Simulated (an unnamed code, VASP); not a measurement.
# LaCo2P2 in two plane-wave programs, part 2 of 3

One calculation is typed for both programs; each brings its own data sets and cutoff. How far apart do they land?

VASP 6.6.1 and the unnamed code.

So far. Step 2 (VASP: single point, PBEsol): The run ends at a pressure of -3.85 GPa, with forces up to 0.33 eV/Å.

**3. The unnamed code: single point, PBEsol**

Level of this step: the unnamed code beside VASP: Kohn-Sham DFT, plane waves, PBEsol (unnamed code).

The unnamed code runs on its default PAW (the set named soft_2) files.

The same cell, functional, mesh and smearing now go to the unnamed code, which takes its cutoff from its data sets.

Input file input.yaml:

```yaml
crystal:
  lattice:
    - [-1.9001893235, 1.9001893235, 5.5070500327]
    - [1.9001893235, -1.9001893235, 5.5070500327]
    - [1.9001893235, 1.9001893235, -5.5070500327]
  atoms:
    - { symbol: La, position: [0.0, 0.0, 0.0] }
    - { symbol: Co, position: [0.25, 0.75, 0.5], spin: 2.0 }
    - { symbol: Co, position: [0.75, 0.25, 0.5], spin: 2.0 }
    - { symbol: P, position: [0.64965091, 0.64965091, 0.0] }
    - { symbol: P, position: [0.35034909, 0.35034909, 0.0] }
hamiltonian:
  xc: pbesol
  pseudopotentials: { kind: paw }
magnetization:
  spin_polarized: true
kpoints:
  mp_grid: { grid: [12, 12, 12] }
scf:
  occupations: { method: methfessel_paxton, width: 0.15 }
  n_extra_bands: 9
output:
  forces: true
  stress: true
  eigenvalues: true
```

Command:

```bash
$ dft run input.yaml --threads 2 --pin off --max-ram 4608MiB --backend cpu --events-out ev --progress --plain --runs-dir out
```

Numbers of over 12 decimals in the logs are rounded to 6 here.

The log of the run:

```text
basis.fft_grid_basis auto: the FFT boxes are laid along the combinations [[1, 0, 1], [0, 1, 1], [0, 0, 1]] of the cell's own vectors, 3.800, 3.800 and 6.128 Å long. The dense box has 27×27×45 points. Along the cell's own vectors, as sized, it would have 45×45×45, 2.78 times as many. Of the 16 symmetry operations that the crystal satisfies within crystal.symmetry.tolerance (time reversal apart; of a slab, those that k [...]
scf.n_extra_bands = 9 over 28 filled bands (N_el = 55.0): the run solves 37 bands
Engine: dft, aarch64-unknown-linux-gnu
Pseudopotentials: kind: paw
Pseudopotential: La, paw, valence charge 11, recommended cutoff 420 eV (normal), La.paw
Pseudopotential: Co, paw, valence charge 17, recommended cutoff 420 eV (normal), Co.paw
Pseudopotential: P, paw, valence charge 5, recommended cutoff 420 eV (normal), P.paw
Functional definition: PBEsol
  exchange = pbesol_x
  correlation = pbesol_c
Crystal: 5 atoms, lattice volume = 79.538 Å³
Basis set: ecut = 420 eV, 1567 PW (Γ), FFT grids on a1+a3, a2+a3, a3, exchange–correlation on 54×54×90 points (8 copies of the dense FFT grid, shifted against one another)
Bands: 37, of which v1, the nominal top of the filled ones, is band 28 counted from 1 (27 counted from 0)
Symmetry: 16 space group operations
Space group: I4/mmm (ITA 139), of the structure as read, at distance tolerance 4.3e-5 Å
Magnetic group: BNS 139.531 (UNI 1191), of the structure as read, at distance tolerance 4.3e-5 Å
k-points: 163 of 1728
Non-local potential: La, projectors of the file, l = 0: 3, l = 1: 2, l = 2: 2, l = 3: 3
Non-local potential: Co, projectors of the file, l = 0: 3, l = 1: 2, l = 2: 3, l = 3: 1
Non-local potential: P, projectors of the file, l = 0: 2, l = 1: 2, l = 2: 2
PAW form: soft (Blöchl's): semilocal exchange-correlation on the pseudo side does not see the compensation charge
PAW frozen core: La, regenerated for the run's functional, and the local potential with it (the file was generated under x = pbe(κ = 0.804, μ = 0.219515), c = pbe(β = 0.066725))
PAW frozen core: Co, regenerated for the run's functional, and the local potential with it (the file was generated under x = pbe(κ = 0.804, μ = 0.219515), c = pbe(β = 0.066725))
PAW frozen core: P, regenerated for the run's functional, and the local potential with it (the file was generated under x = pbe(κ = 0.804, μ = 0.219515), c = pbe(β = 0.066725))
PAW one-centre angular grid: La, 590 points (default); XC on 64 Gauss nodes
PAW one-centre angular grid: Co, 590 points (default); XC on 64 Gauss nodes
PAW one-centre angular grid: P, 110 points (default); XC on 64 Gauss nodes
Initial density: superposition of atomic densities (chi_scale 0.1, normalization cell, long waves kept (reshape's long-wave potential 0.01 eV rms))
Starting moments: Σ|m| = 4 μB on 2 of 5 sites
Initial wavefunctions: pseudopotential atomic-orbital guess
Functional: x = pbesol(κ = 0.804, μ = 0.123457), c = pbesol(β = 0.046)
SCF iter   1: F=—  HF=-17838.689131 eV  |F-HF|=—  |Δ(HF+E_count)|=         —  Δρ=2.21e-1 (↑2.21e-1 ↓3.80e-2)  dr2=4.32e1  dr2_m=7.66e0  M=0.579 μB ∫|m|=1.498 μB  β_m=0.30  ethr=3.10e-3  ⟨swp⟩=5.1  Hψ=46589  notcnv=0
Mixer restart at iter 1: flushing history
preconditioner: auto → Kerker (q_TF=auto, 2.566 Å⁻¹)  [metal: Δε(μ)=0.004 eV  Ē_g=7.353 eV  σ=0.150 eV  W_gap=0.01  n_scr=24 (ndim 8)  ℏωp=25.3 eV  f_vac=0.000  D(μ)=4.13/eV (n_scr^D=32)]
spin=Collinear: Kerker preconditioning applied to the charge; magnetization (m = ρ↑ − ρ↓) channel mixes plain (no charge-response kernel on spin).
SCF iter   2: F=—  HF=-17828.022864 eV  |F-HF|=—  |Δ(HF+E_count)|=    1.07e1  Δρ=7.69e-2 (↑4.84e-2 ↓7.69e-2)  dr2=1.05e0  dr2_m=2.68e0  M=1.158 μB ∫|m|=1.465 μB  β_m=0.32  ethr=3.10e-3  ⟨swp⟩=3.9  Hψ=32666  notcnv=0  defer=441
SCF iter   3: F=—  HF=-17829.796172 eV  |F-HF|=—  |Δ(HF+E_count)|=    1.77e0  Δρ=5.56e-2 (↑3.99e-2 ↓5.56e-2)  dr2=3.73e-1  dr2_m=1.59e0  M=1.047 μB ∫|m|=1.326 μB  β_m=0.57  ethr=1.90e-3  ⟨swp⟩=2.0  Hψ=20654  notcnv=0  defer=1096
SCF iter   4: F=—  HF=-17832.442444 eV  |F-HF|=—  |Δ(HF+E_count)|=    2.65e0  Δρ=2.99e-2 (↑2.00e-2 ↓2.99e-2)  dr2=1.81e0  dr2_m=2.14e-2  M=1.086 μB ∫|m|=1.193 μB  β_m=0.67  ethr=6.79e-4  ⟨swp⟩=3.1  Hψ=24050  notcnv=0  defer=1096
SCF iter   5: F=—  HF=-17832.740998 eV  |F-HF|=—  |Δ(HF+E_count)|=   2.99e-1  Δρ=3.67e-3 (↑3.59e-3 ↓3.67e-3)  dr2=1.08e-1  dr2_m=1.53e-3  M=1.033 μB ∫|m|=1.141 μB  β_m=0.67  ethr=6.79e-4  ⟨swp⟩=2.5  Hψ=22472  notcnv=0  defer=1120
SCF iter   6: F=—  HF=-17832.726128 eV  |F-HF|=—  |Δ(HF+E_count)|=   1.49e-2  Δρ=4.47e-3 (↑4.47e-3 ↓2.16e-3)  dr2=2.28e-2  dr2_m=1.64e-3  M=1.022 μB ∫|m|=1.131 μB  β_m=0.84  ethr=1.96e-4  ⟨swp⟩=2.2  Hψ=17162  notcnv=0  defer=945
SCF iter   7: F=—  HF=-17832.724918 eV  |F-HF|=—  |Δ(HF+E_count)|=   1.21e-3  Δρ=8.10e-4 (↑7.31e-4 ↓8.10e-4)  dr2=2.16e-3  dr2_m=6.38e-5  M=1.008 μB ∫|m|=1.111 μB  β_m=0.92  ethr=4.15e-5  ⟨swp⟩=2.0  Hψ=23207  notcnv=0  defer=946
SCF iter   8: F=—  HF=-17832.724931 eV  |F-HF|=—  |Δ(HF+E_count)|=   1.39e-5  Δρ=2.21e-4 (↑2.21e-4 ↓1.78e-4)  dr2=1.11e-4  dr2_m=8.24e-6  M=1.009 μB ∫|m|=1.112 μB  β_m=0.96  ethr=3.93e-6  ⟨swp⟩=2.0  Hψ=21879  notcnv=0  defer=930
SCF iter   9: F=—  HF=-17832.724918 eV  |F-HF|=—  |Δ(HF+E_count)|=   1.35e-5  Δρ=1.22e-4 (↑1.22e-4 ↓9.82e-5)  dr2=3.93e-5  dr2_m=3.45e-7  M=1.009 μB ∫|m|=1.111 μB  β_m=0.98  ethr=2.02e-7  ⟨swp⟩=2.0  Hψ=20096  notcnv=0  defer=929
SCF iter  10: F=—  HF=-17832.706608 eV  |F-HF|=—  |Δ(HF+E_count)|=         —  Δρ=2.20e-4 (↑2.20e-4 ↓2.18e-4)  dr2=1.15e-5  dr2_m=3.20e-5  M=1.003 μB ∫|m|=1.111 μB  β_m=0.98  ethr=7.14e-8  ⟨swp⟩=2.0  Hψ=15840  notcnv=0  defer=929
Mixer restart at iter 10: flushing history
iteration 10: the input's own smearing fills from here on; a Gaussian of 0.15 eV has filled iterations ahead of it
SCF iter  11: F=—  HF=-17832.706635 eV  |F-HF|=—  |Δ(HF+E_count)|=   2.72e-5  S|Δr|=    0.00e0  Δρ=1.78e-4 (↑5.79e-5 ↓1.78e-4)  dr2=2.76e-5  dr2_m=3.95e-6  M=1.002 μB ∫|m|=1.112 μB  β_m=0.99  ethr=2.08e-8  ⟨swp⟩=2.0  Hψ=17811  notcnv=0  defer=929
SCF iter  12: F=—  HF=-17832.706675 eV  |F-HF|=—  |Δ(HF+E_count)|=   4.05e-5  S|Δr|=    0.00e0  Δρ=5.07e-4 (↑5.07e-4 ↓3.60e-4)  dr2=4.51e-4  dr2_m=4.34e-6  M=1.003 μB ∫|m|=1.113 μB  β_m=0.63  ethr=2.08e-8  ⟨swp⟩=2.6  Hψ=20854  notcnv=0  defer=929  recentre
SCF iter  13: F=—  HF=-17832.706635 eV  |F-HF|=—  |Δ(HF+E_count)|=   4.04e-5  S|Δr|=    0.00e0  Δρ=5.26e-5 (↑1.37e-5 ↓5.26e-5)  dr2=1.44e-6  dr2_m=6.33e-7  M=1.002 μB ∫|m|=1.113 μB  β_m=0.81  ethr=2.08e-8  ⟨swp⟩=2.4  Hψ=20703  notcnv=0  defer=929
SCF iter  14: F=—  HF=-17832.706635 eV  |F-HF|=—  |Δ(HF+E_count)|=   7.27e-8  S|Δr|=    0.00e0  Δρ=1.80e-5 (↑1.80e-5 ↓1.06e-5)  dr2=4.89e-7  dr2_m=1.11e-8  M=1.002 μB ∫|m|=1.114 μB  β_m=0.83  ethr=2.63e-9  ⟨swp⟩=2.0  Hψ=18757  notcnv=0  defer=929
iter 15 met the thresholds in force, and the SCF goes on: an eigenvalue changes by 1.34 meV, over its tolerance of 0.50 meV (output.eigenvalues, Limitations)
SCF iter  15: F=-17832.706635 eV  HF=-17832.706635 eV  |F-HF|=8.22e-8  |Δ(HF+E_count)|=   2.97e-8  S|Δr|=    0.00e0  Δρ=7.23e-6 (↑7.23e-6 ↓4.70e-6)  dr2=8.51e-8  dr2_m=1.48e-9  M=1.002 μB ∫|m|=1.114 μB  β_m=0.79  ethr=1.82e-10  ⟨swp⟩=10.8  Hψ=54790  notcnv=0
SCF iter  16: F=-17832.706635 eV  HF=-17832.706635 eV  |F-HF|=1.35e-10  |Δ(HF+E_count)|=   7.32e-9  S|Δr|=    0.00e0  Δρ=4.67e-7 (↑3.33e-7 ↓4.67e-7)  dr2=3.63e-10  dr2_m=1.60e-11  M=1.002 μB ∫|m|=1.114 μB  ethr=1.55e-10  ⟨swp⟩=2.9  Hψ=35389  notcnv=0
SCF 1 converged in 16 iterations: F = -17832.706635 eV  dr2 = 3.63e-10
  greatest PAW one-centre occupation: 1.001 electrons in one spin orbital (limit 2), on the Co atom at site 2 (counted from 0), in its partial waves of l = 1
this state was not tested for a lower state beside it, because cold or Methfessel-Paxton smearing, or corrected tetrahedra, fill the levels in a way that the test cannot read (fill_not_monotonic; see scf.lower_state_search)
SCF converged after 16 iterations
an eigenvalue changed by more than its tolerance at an iteration that met the thresholds in force, so the SCF went on 1 time: the last check found none over its tolerance
Magnetization: 1.0025 μB (28.0012 up, 26.9988 down)
Absolute magnetization: 1.1154 μB (∫|ρ↑−ρ↓|, with the PAW one-centre terms)
Spin contamination: 0.0266 ħ² per cell (⟨S²⟩ above its minimum at these occupations)
Per-site moments (μB) at R_I (Å): [(0.00454495, 1.300405), (0.493341, 0.906779), (0.493341, 0.906779), (0.00465875, 0.906779), (0.00465875, 0.906779)]
Free energy (F): -17832.706635 eV
Harris-Foulkes:  -17832.706635 eV  (|F-HF|=1.35e-10)
Internal energy: -17832.707968 eV  (E = F + TS)
E sigma→0 (E₀):  -17832.706968 eV
Entropy (-TS):   0.001332 eV (0.266 meV/atom)
Fermi energy:    14.242889 eV
--- Per-component energies (eV) ---
  E_band       = -578.527555
  E_kinetic    = 1253.120980
  E_local      = -9144.301494  (includes V_loc(G=0)·N_el)
  E_nonlocal   = 1079.807791
  E_hartree    = 3989.671700
  E_xc         = -581.060161
  E_vxc        = -684.596074  (∫ρ·V_xc dr)
  E_paw        = -9406.246551  (= ΣΔE_a)
  E_vpaw       = -1061.904317  (= ΣTr[D̂ρ^β])
  E_aug_tail   = 0.000151  (compensation charges beyond the density's cutoff)
  E_ewald      = -5024.338922
  E_core_change = 0.638540  (= ΣΔE_core)
  E_smearing   = 0.001332  (= −TS)
  E_closure    = 0.000000  (closes the sum)
  Σ components = -17832.706635   (vs F -17832.706635, Δ=0.00e0)
--- Forces (eV/Å), atoms counted from 1 ---
  atom   1  La    -0.00000000     0.00000000     0.00000000
  atom   2  Co     0.00000000     0.00000000     0.00000000
  atom   3  Co     0.00000000    -0.00000000     0.00000000
  atom   4  P      0.00000000    -0.00000000    -0.29853708
  atom   5  P      0.00000000     0.00000000     0.29853708
  max |Σ_I F_I| component: 5.55e-17 eV/Å
--- Stress (GPa, compression-positive) ---
       -4.367707       0.000000       0.000000
        0.000000      -4.367707       0.000000
        0.000000       0.000000      -2.433706
  P = ⅓ Tr σ = -3.7230 GPa (-37.230 kbar)
--- Band table (eV; the first three rows and the last of 326) ---
  k-point 0 ↑: bands = [... 24 lower, 13.1211, 13.1211, 13.4562, 13.5066, 15.7403, 15.7403, 16.1580, 16.3042, ... 5 higher]
  k-point 1 ↑: bands = [... 24 lower, 12.9574, 13.0237, 13.6015, 13.6045, 15.2855, 15.8315, 16.2829, 16.3534, ... 5 higher]
  k-point 2 ↑: bands = [... 24 lower, 12.7446, 12.7907, 13.7517, 13.8145, 14.5846, 16.0458, 16.3233, 16.5004, ... 5 higher]
  k-point 162 ↓: bands = [... 24 lower, 13.7339, 13.7339, 14.4159, 14.5027, 14.7906, 15.9517, 16.3774, 16.3774, ... 5 higher]
```

It took 66 s on 2 threads of Arm Neoverse V2, shared host; peak memory 0.89 GiB.

The run ends at a pressure of -3.72 GPa, with forces up to 0.30 eV/Å.

**4. Side by side**

Known differences besides the potentials themselves: the data sets hold 55 valence electrons in the unnamed code (default PAW (the set named soft_2) files) and 39 in VASP; the cutoff is 420 eV in the unnamed code and 400 eV in VASP; the unnamed code makes its cores anew for this functional, VASP keeps those of its PBE data sets; VASP leaves aspherical gradient terms in its spheres out (LASPH is not set), the unnamed code keeps them; site moments are counted in spheres of each program's own size. Total energies have different zeros and are not compared.

The two programs side by side:

```csv
quantity,unnamed code,VASP,difference
pressure (GPa),-3.72,-3.85,+0.12
pressure without the unnamed code's Pulay correction (GPa),-3.79,-3.85,+0.06
total moment (μB),1.00,1.00,0.00
moment on Co2 (μB),0.49,0.49,0.00
moment on Co3 (μB),0.49,0.49,0.00
```

Forces (eV/Å; atoms numbered as in POSCAR):

```csv
atom,"unnamed code x, y, z","VASP x, y, z"
La1,"0.000, 0.000, 0.000","0.000, 0.000, 0.000"
Co2,"0.000, 0.000, 0.000","0.000, 0.000, 0.000"
Co3,"0.000, 0.000, 0.000","0.000, 0.000, 0.000"
P4,"0.000, 0.000, -0.299","0.000, 0.000, -0.328"
P5,"0.000, 0.000, 0.299","0.000, 0.000, 0.328"
```

The forces differ by 11 meV/Å r.m.s., which is 8.9 % of the r.m.s. force of 0.12 eV/Å (both taken over all components). The unnamed code's pressure holds a Pulay correction of 0.07 GPa; VASP's holds none.

**5. The unnamed code: single point, LDA**

A single point gives forces, pressure and levels at one fixed geometry, so differences don't come from the geometry; what else differs is listed under the comparison.

The cell is taken from a series of VASP runs on this material, whose earlier steps may have relaxed, scaled or displaced it; both programs get it as it stands.

input.yaml: that of step 3 with these lines changed.

```diff
@@ -12,3 +12,3 @@
 hamiltonian:
-  xc: pbesol
+  xc: lda
   pseudopotentials: { kind: paw }
```

The log of the run:

```text
[...]
Crystal: 5 atoms, lattice volume = 79.538 Å³
Basis set: ecut = 420 eV, 1567 PW (Γ), FFT grids on a1+a3, a2+a3, a3
Bands: 37, of which v1, the nominal top of the filled ones, is band 28 counted from 1 (27 counted from 0)
Symmetry: 16 space group operations
[...]
k-points: 163 of 1728
[...]
k-point 1 ↑: bands = [... 24 lower, 12.8092, 12.8625, 13.4479, 13.5037, 15.1077, 15.6267, 16.0444, 16.1064, ... 5 higher]
  k-point 2 ↑: bands = [... 24 lower, 12.5940, 12.6314, 13.6445, 13.6635, 14.4252, 15.8258, 16.0928, 16.2465, ... 5 higher]
  k-point 162 ↓: bands = [... 24 lower, 13.5593, 13.5593, 14.1218, 14.2935, 14.5947, 15.7234, 16.1368, 16.1368, ... 5 higher]
[key lines of the parts left out:]
SCF converged after 17 iterations
Magnetization: 0.9470 μB (27.9735 up, 27.0265 down)
Free energy (F): -17659.100165 eV
Fermi energy:    14.091004 eV
P = ⅓ Tr σ = -7.3225 GPa (-73.225 kbar)
```

Elapsed: 69 s, on 2 threads; peak memory 0.87 GiB; 2.3 min of CPU time.

The run ends at a pressure of -7.32 GPa, with forces up to 0.049 eV/Å.

**6. VASP: single point, LDA**

The same cell, functional (in two slightly different forms), mesh and smearing now go to VASP, with its own data sets and cutoff.

Input file INCAR:

```
SYSTEM = LaCo2P2
PREC = Accurate
ENCUT = 400
EDIFF = 1E-06
NELM = 150
ISMEAR = 1
SIGMA = 0.15
LREAL = .FALSE.
ALGO = Normal
GGA = CA
NBANDS = 28
ISPIN = 2
MAGMOM = 0 2 2 0 0
LMAXMIX = 6
AMIX = 0.2
BMIX = 1E-04
AMIX_MAG = 0.8
BMIX_MAG = 1E-04
LORBIT = 11
LWAVE = .FALSE.
LCHARG = .FALSE.
KPAR = 4
```

Input file POSCAR:

```
LaCo2P2
1.0
   -1.9001893235      1.9001893235      5.5070500327
    1.9001893235     -1.9001893235      5.5070500327
    1.9001893235      1.9001893235     -5.5070500327
La Co P
1 2 2
Direct
    0.0000000000      0.0000000000      0.0000000000
    0.2500000000      0.7500000000      0.5000000000
    0.7500000000      0.2500000000      0.5000000000
    0.6496509100      0.6496509100      0.0000000000
    0.3503490900      0.3503490900      0.0000000000
```

Input file KPOINTS:

```
Automatic mesh
0
Gamma
12 12 12
0 0 0
```

PAW data sets: La, Co and P (LDA family, release 64).

Command:

```bash
$ mpirun -np 4 vasp_std
```

The log of the run:

```text
[banner, memory and clock lines left out]
running    4 mpi-ranks, on    1 nodes
[...]
LDA part: xc-table for (Slater(with rela. corr.)+CA(PZ))
 , standard interpolation
 POSCAR, INCAR and KPOINTS ok, starting setup
[...]
entering main loop
       N       E                     dE             d eps       ncg     rms          rms(c)
DAV:   1     0.264121053787E+03    0.26412E+03   -0.12699E+04 18896   0.158E+03
DAV:   2     0.221714435420E+01   -0.26190E+03   -0.24448E+03 19564   0.302E+02
DAV:   3    -0.396228255757E+02   -0.41840E+02   -0.39337E+02 24408   0.131E+02
DAV:   4    -0.433048559841E+02   -0.36820E+01   -0.35070E+01 33432   0.400E+01
[...]
DAV:  15    -0.394475412309E+02    0.61656E-05   -0.45561E-05 30176   0.479E-02    0.305E-02
DAV:  16    -0.394475421494E+02   -0.91849E-06   -0.16828E-05 30980   0.283E-02    0.112E-02
DAV:  17    -0.394475422385E+02   -0.89126E-07   -0.20785E-06 21812   0.146E-02
   1 F= -.39447542E+02 E0= -.39448798E+02  d E =0.376596E-02  mag=     0.9104
```

Parts of OUTCAR (step 6):

```text
  Total       -4.1960839     -4.1960839     -2.5924318      0.0000000      0.0000000     -0.0000000
  in kB      -84.5243784    -84.5243784    -52.2209977      0.0000000      0.0000000     -0.0000000
  external PRESSURE =     -73.7565848 kB  Pullay stress =       0.0000000 kB

 POSITION                                       TOTAL-FORCE (eV/Angst)
 -----------------------------------------------------------------------------------
      0.00000      0.00000      0.00000         0.000000      0.000000      0.000000
      1.90019      0.00000      2.75353         0.000000      0.000000      0.000000
      0.00000      1.90019      2.75353         0.000000      0.000000     -0.000000
      0.00000      0.00000      7.15532        -0.000000     -0.000000     -0.069632
      0.00000      0.00000      3.85878         0.000000      0.000000      0.069632
 -----------------------------------------------------------------------------------
    total drift:                                0.000000     -0.000000     -0.000000

  FREE ENERGIE OF THE ION-ELECTRON SYSTEM (eV)
  ---------------------------------------------------
  free  energy   TOTEN  =       -39.4475422385 eV

  energy  without entropy=      -39.4513082013  energy(sigma->0) =      -39.44879756

 magnetization (x)
# of ion       s       p       d       f       tot
--------------------------------------------------
    1       -0.000   0.001   0.008  -0.001   0.008
    2        0.007   0.001   0.431   0.000   0.439
    3        0.007   0.001   0.431   0.000   0.439
    4        0.001   0.007   0.000   0.000   0.008
    5        0.001   0.007   0.000   0.000   0.008
--------------------------------------------------
tot          0.016   0.017   0.869  -0.001   0.901

[... 2 parts as in an earlier step ...]

[... 1 further part left out ...]
[key lines of the parts left out:]
E-fermi :   9.9289
```

The run ends at a pressure of -7.38 GPa, with forces up to 0.070 eV/Å.

**7. Differences**

What differs besides the data sets and the points named for the pairs above, as far as they apply: the two LDA forms differ slightly; VASP's log shows a relativistic correction to its local exchange, the unnamed code's none. Total energies have different zeros and are not compared.

Compared:

```csv
quantity,unnamed code,VASP,difference
pressure (GPa),-7.32,-7.38,+0.05
pressure without the unnamed code's Pulay correction (GPa),-7.42,-7.38,-0.04
total moment (μB),0.95,0.91,+0.04
moment on Co2 (μB),0.46,0.44,+0.02
moment on Co3 (μB),0.46,0.44,+0.02
```

Forces (eV/Å; atoms numbered as in POSCAR):

```csv
atom,"unnamed code x, y, z","VASP x, y, z"
La1,"0.000, 0.000, 0.000","0.000, 0.000, 0.000"
Co2,"0.000, 0.000, 0.000","0.000, 0.000, 0.000"
Co3,"0.000, 0.000, 0.000","0.000, 0.000, 0.000"
P4,"0.000, 0.000, -0.049","0.000, 0.000, -0.070"
P5,"0.000, 0.000, 0.049","0.000, 0.000, 0.070"
```

The forces differ by 7.5 meV/Å r.m.s., which is 29.4 % of the r.m.s. force of 0.03 eV/Å (both taken over all components). The unnamed code's pressure holds a Pulay correction of 0.10 GPa; VASP's holds none.

(Part 2 of 3 ends here.)

[Lines on the potential files, build, host, timing and source positions are cut from VASP's logs without a mark.]

[Logs are printed without paths, hosts, clocks, repeated set-up lines and the standing remarks that a program may print on its own settings, such as how far it seeks lower states.]

[Hosts, paths, dates, database ids (printed as entryN), source tags and the programs' standing remarks are cut or masked in the printed files.]
